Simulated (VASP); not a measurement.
# HfP2O7 (Pa-3) in VASP: electric field gradients with PBE

Aim: the electric field gradients of HfP2O7 with PBE.

All numbers are computed with VASP 6.6.1; they aren't measurements. Logs are shortened: lines on timing, memory, paths and dates and some standing lists are left out, and cuts for length are marked.

## Step 1: The cell of the first run

It takes space group Pa-3 (No. 205, cubic). The conventional cell has a = 8.388 Å, b = 8.388 Å, c = 8.388 Å, α = 90.00°, β = 90.00°, γ = 90.00°. Within 2.7 Å of Hf (site symmetry -3) lie 6 O at 2.04 Å. Within 2.0 Å of P (site symmetry 3) lie 4 O at 1.50 to 1.57 Å. O (site symmetry -3) has 2 P at 1.57 Å within 2.1 Å. Within 2.1 Å of O (site symmetry 1) lie 1 P at 1.50 Å and 1 Hf at 2.04 Å.

## Step 2: Electric field gradients, PBE

Input file INCAR:

```
SYSTEM = HfP2O7
PREC = Accurate
ENCUT = 520
EDIFF = 1E-8
ISMEAR = -1
SIGMA = 0.02
LREAL = Auto
LASPH = .True.
NELM = 100
ALGO = Fast
ISIF = 2
LWAVE = .False.
LCHARG = .False.
GGA = PE
LEFG = .True.
NBANDS = 150
```

Input file KPOINTS:

```
regular mesh
0
Gamma
  3 3 3
  0 0 0
```

Input file POSCAR:

```
HfP2O7
1.0
    8.3881834500      0.0000000000      0.0000000000
    0.0000000000      8.3881834500      0.0000000000
    0.0000000000      0.0000000000      8.3881834500
Hf P O
4 8 28
Direct
    0.0000000000      0.0000000000      0.0000000000
    0.0000000000      0.5000000000      0.5000000000
    0.5000000000      0.0000000000      0.5000000000
    0.5000000000      0.5000000000      0.0000000000
    0.1078953000      0.8921047000      0.3921047000
    0.1078953000      0.6078953000      0.8921047000
    0.3921047000      0.1078953000      0.8921047000
    0.3921047000      0.3921047000      0.3921047000
    0.6078953000      0.6078953000      0.6078953000
    0.6078953000      0.8921047000      0.1078953000
    0.8921047000      0.1078953000      0.6078953000
    0.8921047000      0.3921047000      0.1078953000
    0.0000000000      0.0000000000      0.5000000000
    0.0000000000      0.5000000000      0.0000000000
    0.0572264300      0.7224166200      0.4206634000
    0.0572264300      0.7775833800      0.9206634000
    0.0793366000      0.9427735700      0.2224166200
    0.0793366000      0.5572264300      0.7224166200
    0.2224166200      0.0793366000      0.9427735700
    0.2224166200      0.4206634000      0.4427735700
    0.2775833800      0.5793366000      0.9427735700
    0.2775833800      0.9206634000      0.4427735700
    0.4206634000      0.0572264300      0.7224166200
    0.4206634000      0.4427735700      0.2224166200
    0.4427735700      0.2775833800      0.9206634000
    0.4427735700      0.2224166200      0.4206634000
    0.5000000000      0.5000000000      0.5000000000
    0.5000000000      0.0000000000      0.0000000000
    0.5572264300      0.7224166200      0.0793366000
    0.5572264300      0.7775833800      0.5793366000
    0.5793366000      0.5572264300      0.7775833800
    0.5793366000      0.9427735700      0.2775833800
    0.7224166200      0.0793366000      0.5572264300
    0.7224166200      0.4206634000      0.0572264300
    0.7775833800      0.5793366000      0.5572264300
    0.7775833800      0.9206634000      0.0572264300
    0.9206634000      0.0572264300      0.7775833800
    0.9206634000      0.4427735700      0.2775833800
    0.9427735700      0.2224166200      0.0793366000
    0.9427735700      0.2775833800      0.5793366000
```

Potentials or basis: VASP PAW PBE potentials, release 64 (Hf_pv, P, O).

On the command line:

```
cat potpaw_PBE.64/Hf_pv/POTCAR potpaw_PBE.64/P/POTCAR potpaw_PBE.64/O/POTCAR > POTCAR
mpirun -np 1 vasp_std > vasp.out
```

OUTCAR:

```text
SYSTEM = HfP2O7
   PREC = Accurate
   ENCUT = 520
   EDIFF = 1E-8
   ISMEAR = -1
   LREAL = Auto
   LASPH = .True.
   NELM = 100
   ISIF = 2
   GGA = PE

 ion  position               nearest neighbor table
   1  0.000  0.000  0.000-  16 2.04  17 2.04  19 2.04  36 2.04  37 2.04  39 2.04
   2  0.000  0.500  0.500-  15 2.04  18 2.04  20 2.04  35 2.04  38 2.04  40 2.04
   3  0.500  0.000  0.500-  22 2.04  23 2.04  26 2.04  30 2.04  32 2.04  33 2.04
   4  0.500  0.500  0.000-  21 2.04  24 2.04  25 2.04  29 2.04  31 2.04  34 2.04
   5  0.108  0.892  0.392-  17 1.50  15 1.50  22 1.50  13 1.57
   6  0.108  0.608  0.892-  18 1.50  16 1.50  21 1.50  14 1.57
   7  0.392  0.108  0.892-  23 1.50  19 1.50  25 1.50  28 1.57
   8  0.392  0.392  0.392-  24 1.50  20 1.50  26 1.50  27 1.57
   9  0.608  0.608  0.608-  31 1.50  30 1.50  35 1.50  27 1.57
  10  0.608  0.892  0.108-  32 1.50  29 1.50  36 1.50  28 1.57
  11  0.892  0.108  0.608-  37 1.50  33 1.50  40 1.50  13 1.57
  12  0.892  0.392  0.108-  38 1.50  34 1.50  39 1.50  14 1.57
  13  0.000  0.000  0.500-   5 1.57  11 1.57
  14  0.000  0.500  0.000-   6 1.57  12 1.57
  15  0.057  0.722  0.421-   5 1.50   2 2.04
  16  0.057  0.778  0.921-   6 1.50   1 2.04
  17  0.079  0.943  0.222-   5 1.50   1 2.04
[... 21 lines left out ...]
  39  0.943  0.222  0.079-  12 1.50   1 2.04
  40  0.943  0.278  0.579-  11 1.50   2 2.04

  LATTYP: Found a simple cubic cell.
 ALAT       =     8.3881834500

  Lattice vectors:

 A1 = (   8.3881834500,   0.0000000000,   0.0000000000)
 A2 = (   0.0000000000,   8.3881834500,   0.0000000000)
 A3 = (   0.0000000000,   0.0000000000,   8.3881834500)

Analysis of symmetry for initial positions (statically):
=====================================================================
 Subroutine PRICEL returns:
 Original cell was already a primitive cell.

 Routine SETGRP: Setting up the symmetry group for a
 simple cubic supercell.

 Subroutine GETGRP returns: Found 24 space group operations
 (whereof  6 operations were pure point group operations)
 out of a pool of 48 trial point group operations.

The static configuration has the point symmetry S_6 .
 The point group associated with its full space group is T_h .

Analysis of symmetry for dynamics (positions and initial velocities):
=====================================================================
 Subroutine PRICEL returns:
 Original cell was already a primitive cell.

 Routine SETGRP: Setting up the symmetry group for a
 simple cubic supercell.

 Subroutine GETGRP returns: Found 24 space group operations
 (whereof  6 operations were pure point group operations)
 out of a pool of 48 trial point group operations.

The dynamic configuration has the point symmetry S_6 .
 The point group associated with its full space group is T_h .

 Subroutine INISYM returns: Found 24 space group operations
 (whereof  6 operations are pure point group operations),
 and found     1 'primitive' translations

----------------------------------------------------------------------------------------

                                     Primitive cell

  volume of cell :     590.2062

  direct lattice vectors                    reciprocal lattice vectors
     8.388183450  0.000000000  0.000000000     0.119215323  0.000000000  0.000000000
     0.000000000  8.388183450  0.000000000     0.000000000  0.119215323  0.000000000
     0.000000000  0.000000000  8.388183450     0.000000000  0.000000000  0.119215323

  length of vectors
     8.388183450  8.388183450  8.388183450     0.119215323  0.119215323  0.119215323

  position of ions in fractional coordinates (direct lattice)
     0.000000000  0.000000000  0.000000000
     0.000000000  0.500000000  0.500000000
     0.500000000  0.000000000  0.500000000
     0.500000000  0.500000000  0.000000000
     0.107895300  0.892104700  0.392104700
     0.107895300  0.607895300  0.892104700
[... 32 lines left out ...]
     0.942773570  0.222416620  0.079336600
[... 100 lines left out ...]
   NFREE  =      0    steps in history (QN), initial steepest desc. (CG)
   ISIF   =      2    stress and relaxation
   ISYM   =      2    0-nonsym 1-usesym 2-fastsym
   POTIM  = 0.5000    time-step for ionic-motion
   TEBEG  =    0.0;   TEEND  =   0.0 temperature during run
   PSTRESS=    0.0 pullay stress
   NELECT =     248.0000    total number of electrons
   NUPDOWN=      -1.0000    fix difference up-down
   EMIN   =  10.00;   EMAX   =-10.00  energy-range for DOS
   EFERMI =   0.00;   METHOD = LEGACY
   ISMEAR =    -1;   SIGMA  =   0.02  broadening in eV -4-tet -1-fermi 0-gaus
   EFERMI_NEDOS =   21; number of points for ismear=-14 and -15
   IALGO  =     68    algorithm
   IMIX   =      4    mixing-type and parameters
     AMIX     =   0.40;   BMIX     =  1.00
     AMIX_MAG =   1.60;   BMIX_MAG =  1.00
  volume/ion in A,a.u.               =      14.76        99.57
  Fermi-wavevector in a.u.,A,eV,Ry     =   1.226189  2.317162 20.456902  1.503540
  Thomas-Fermi vector in A             =   2.361199
   LORBIT       =      0    0 simple, 1 ext, 2 COOP (PROOUT), +10 PAW based schemes
   GGA     = PE    functional components
   LHFCALC =     F    Hartree Fock is set to
   AEXX    =    0.0000 exact exchange contribution
   IVDW    =     0    specifies the selected vdW correction
   LEPSILON=     F    determine dielectric tensor
   LRPA    =     F    only Hartree local field effects (RPA)
 non-spin polarized calculation
 RMM-DIIS sequential band-by-band and
  energy-cutoff  :      520.00
  volume of cell :      590.21
 maximum number of plane-waves:     15930
 NGX is ok and might be reduce to    64
   NGX = 31   NGY = 31   NGZ = 31

 number of electron     247.9999992 magnetization

 Free energy of the ion-electron system (eV)
  ---------------------------------------------------
  ext. energy  EPLUGINS =         0.00000000
  ---------------------------------------------------
  free energy    TOTEN  =      -329.28378108 eV

  energy without entropy =     -329.28378108  energy(sigma->0) =     -329.28378108

 E-fermi :   0.2773     XC(G=0):  -8.6263

 val. band max:       -0.2162712520   @ k =   0.3333   0.3333   0.0000
 cond. band min:       5.2549637974   @ k =   0.0000   0.0000   0.0000
 fundamental gap:      5.4712350494
 Fermi energy:         0.2772752998

 k-point     1 :       0.0000    0.0000    0.0000
  band No.  band energies     occupation
      1     -29.2790      2.00000
      2     -29.2766      2.00000
      3     -29.2766      2.00000
      4     -29.2766      2.00000
      5     -29.2651      2.00000
      6     -29.2651      2.00000
[... 545 lines left out ...]
    135       6.1337      0.00000
    136       6.2056      0.00000
 [bands above 136 left out]

------------------------ aborting loop because EDIFF is reached ----------------------------------------

  FORCE on cell =-STRESS in cart. coord.  units (eV):
  Direction    XX          YY          ZZ          XY          YZ          ZX
  --------------------------------------------------------------------------------------
  -------------------------------------------------------------------------------------
  Total       20.0763124     20.0763124     20.0763124     -0.0000000     -0.0000000      0.0000000
  in kB       54.4992803     54.4992803     54.4992803     -0.0000000     -0.0000000      0.0000000
  external PRESSURE =      54.4992803 kB  Pullay stress =       0.0000000 kB

 VOLUME and BASIS-vectors are now :
 -----------------------------------------------------------------------------
  energy-cutoff  :      520.00
  volume of cell :      590.21
      direct lattice vectors                 reciprocal lattice vectors
     8.388183450  0.000000000  0.000000000     0.119215323  0.000000000  0.000000000
     0.000000000  8.388183450  0.000000000     0.000000000  0.119215323  0.000000000
     0.000000000  0.000000000  8.388183450     0.000000000  0.000000000  0.119215323

 POSITION                                       TOTAL-FORCE (eV/Angst)
 -----------------------------------------------------------------------------------
      0.00000      0.00000      0.00000         0.000000      0.000000      0.000000
      0.00000      4.19409      4.19409         0.000000      0.000000      0.000000
      4.19409      0.00000      4.19409         0.000000      0.000000      0.000000
      4.19409      4.19409      0.00000         0.000000      0.000000      0.000000
      0.90505      7.48314      3.28905        -0.034153      0.034153      0.034153
      0.90505      5.09914      7.48314        -0.034153     -0.034153      0.034153
[... 32 lines left out ...]
      7.90816      1.86567      0.66549         0.153417     -0.504715     -0.053378
      7.90816      2.32842      4.85958         0.153417      0.504715     -0.053378
 -----------------------------------------------------------------------------------
    total drift:                                0.000000      0.000000      0.000000

  FREE ENERGIE OF THE ION-ELECTRON SYSTEM (eV)
  ---------------------------------------------------
  free  energy   TOTEN  =      -329.2837810763 eV

  energy  without entropy=     -329.2837810763  energy(sigma->0) =     -329.28378108

 Electric field gradients (V/A^2)
---------------------------------------------------------------------
 ion       V_xx      V_yy      V_zz      V_xy      V_xz      V_yz
---------------------------------------------------------------------
   1      -0.000     0.000    -0.000     2.868     2.868     2.868
   2      -0.000    -0.000     0.000    -2.868     2.868    -2.868
   3       0.000    -0.000    -0.000     2.868    -2.868    -2.868
   4       0.000    -0.000     0.000    -2.868    -2.868     2.868
   5      -0.000     0.000     0.000   -28.362   -28.362    28.362
   6      -0.000     0.000     0.000    28.362   -28.362   -28.362
[... 32 lines left out ...]
  39     -35.964    76.649   -40.686   -34.413    -8.965    22.297
  40     -35.964    76.649   -40.686    34.413    -8.965   -22.297
---------------------------------------------------------------------

 Electric field gradients after diagonalization (V/A^2)
 (convention: |V_zz| > |V_xx| > |V_yy|)
----------------------------------------------------------------------
 ion       V_xx      V_yy      V_zz     asymmetry (V_yy - V_xx)/ V_zz
----------------------------------------------------------------------
   1      -2.868    -2.868     5.735       0.000
   2      -2.868    -2.868     5.735       0.000
   3      -2.868    -2.868     5.735       0.000
   4      -2.868    -2.868     5.735       0.000
   5     -28.362   -28.362    56.723       0.000
   6     -28.362   -28.362    56.723       0.000
[... 32 lines left out ...]
  39     -47.907   -42.773    90.680       0.057
  40     -47.907   -42.773    90.680       0.057
----------------------------------------------------------------------

           NMR quadrupolar parameters

 Cq : quadrupolar parameter    Cq=e*Q*V_zz/h
 eta: asymmetry parameters     (V_yy - V_xx)/ V_zz
 Q  : nuclear electric quadrupole moment in mb (millibarn)
----------------------------------------------------------------------
 ion       Cq(MHz)       eta       Q (mb)
----------------------------------------------------------------------
   1       0.014       0.000       1.000
   2       0.014       0.000       1.000
   3       0.014       0.000       1.000
   4       0.014       0.000       1.000
   5       0.137       0.000       1.000
   6       0.137       0.000       1.000
[... 32 lines left out ...]
  39       0.219       0.057       1.000
  40       0.219       0.057       1.000
----------------------------------------------------------------------
```

Run time: 7.4 min. Hardware: 1 thread of Intel Xeon Platinum 8488C (Sapphire Rapids), shared host; peak memory 0.7 GiB.

What came out:

```yaml
Free_energy: -329.2838 eV
Pressure: 5.4 GPa
Largest_force: 0.530 eV/Å
Band_gap_on_the_k_mesh: 5.47 eV (least direct gap 5.53 eV)
Largest_electric_field_gradient_by_atom: Hf +5.7; P +56.7; O +151.2, +90.7 (each value once) V/Å²
```

Forces on the atoms (eV/Å):
```
Hf   0.000  0.000  0.000
Hf   0.000  0.000  0.000
Hf   0.000  0.000  0.000
Hf   0.000  0.000  0.000
P   -0.034  0.034  0.034
P   -0.034 -0.034  0.034
P    0.034 -0.034  0.034
P    0.034  0.034  0.034
P   -0.034 -0.034 -0.034
P   -0.034  0.034 -0.034
P    0.034 -0.034 -0.034
P    0.034  0.034 -0.034
O    0.000  0.000  0.000
O    0.000  0.000  0.000
O   -0.153 -0.505  0.053
O   -0.153  0.505  0.053
O   -0.053  0.153 -0.505
O   -0.053 -0.153 -0.505
O   -0.505 -0.053  0.153
O   -0.505  0.053  0.153
O    0.505 -0.053  0.153
O    0.505  0.053  0.153
O    0.053 -0.153 -0.505
O    0.053  0.153 -0.505
O    0.153  0.505  0.053
O    0.153 -0.505  0.053
O    0.000  0.000  0.000
O    0.000  0.000  0.000
O   -0.153 -0.505 -0.053
O   -0.153  0.505 -0.053
O   -0.053 -0.153  0.505
O   -0.053  0.153  0.505
O   -0.505 -0.053 -0.153
O   -0.505  0.053 -0.153
O    0.505 -0.053 -0.153
O    0.505  0.053 -0.153
O    0.053 -0.153  0.505
O    0.053  0.153  0.505
O    0.153 -0.505 -0.053
O    0.153  0.505 -0.053
```

Electric field gradients, principal values (V/Å²):
```csv
atom,least,middle,greatest (by size)
1 Hf,-2.868,-2.868,5.735
2 Hf,-2.868,-2.868,5.735
3 Hf,-2.868,-2.868,5.735
4 Hf,-2.868,-2.868,5.735
5 P,-28.362,-28.362,56.723
6 P,-28.362,-28.362,56.723
7 P,-28.362,-28.362,56.723
8 P,-28.362,-28.362,56.723
9 P,-28.362,-28.362,56.723
10 P,-28.362,-28.362,56.723
11 P,-28.362,-28.362,56.723
12 P,-28.362,-28.362,56.723
13 O,-75.608,-75.608,151.216
14 O,-75.608,-75.608,151.216
15 O,-42.773,-47.907,90.680
16 O,-42.773,-47.907,90.680
17 O,-42.773,-47.907,90.680
18 O,-42.773,-47.907,90.680
19 O,-42.773,-47.907,90.680
20 O,-42.773,-47.907,90.680
21 O,-42.773,-47.907,90.680
22 O,-42.773,-47.907,90.680
23 O,-42.773,-47.907,90.680
24 O,-42.773,-47.907,90.680
25 O,-42.773,-47.907,90.680
26 O,-42.773,-47.907,90.680
27 O,-75.608,-75.608,151.216
28 O,-75.608,-75.608,151.216
29 O,-42.773,-47.907,90.680
30 O,-42.773,-47.907,90.680
31 O,-42.773,-47.907,90.680
32 O,-42.773,-47.907,90.680
33 O,-42.773,-47.907,90.680
34 O,-42.773,-47.907,90.680
35 O,-42.773,-47.907,90.680
36 O,-42.773,-47.907,90.680
37 O,-42.773,-47.907,90.680
38 O,-42.773,-47.907,90.680
39 O,-42.773,-47.907,90.680
40 O,-42.773,-47.907,90.680
```

Caveat: the cell stands under pressure; without QUAD_EFG the Cq values of the log hold for a quadrupole moment of 1 mb, not for the nuclei; spin-orbit coupling is left out, which moves the levels of the heavy elements; an odd mesh through Γ misses points on the zone boundary, where band edges can lie.
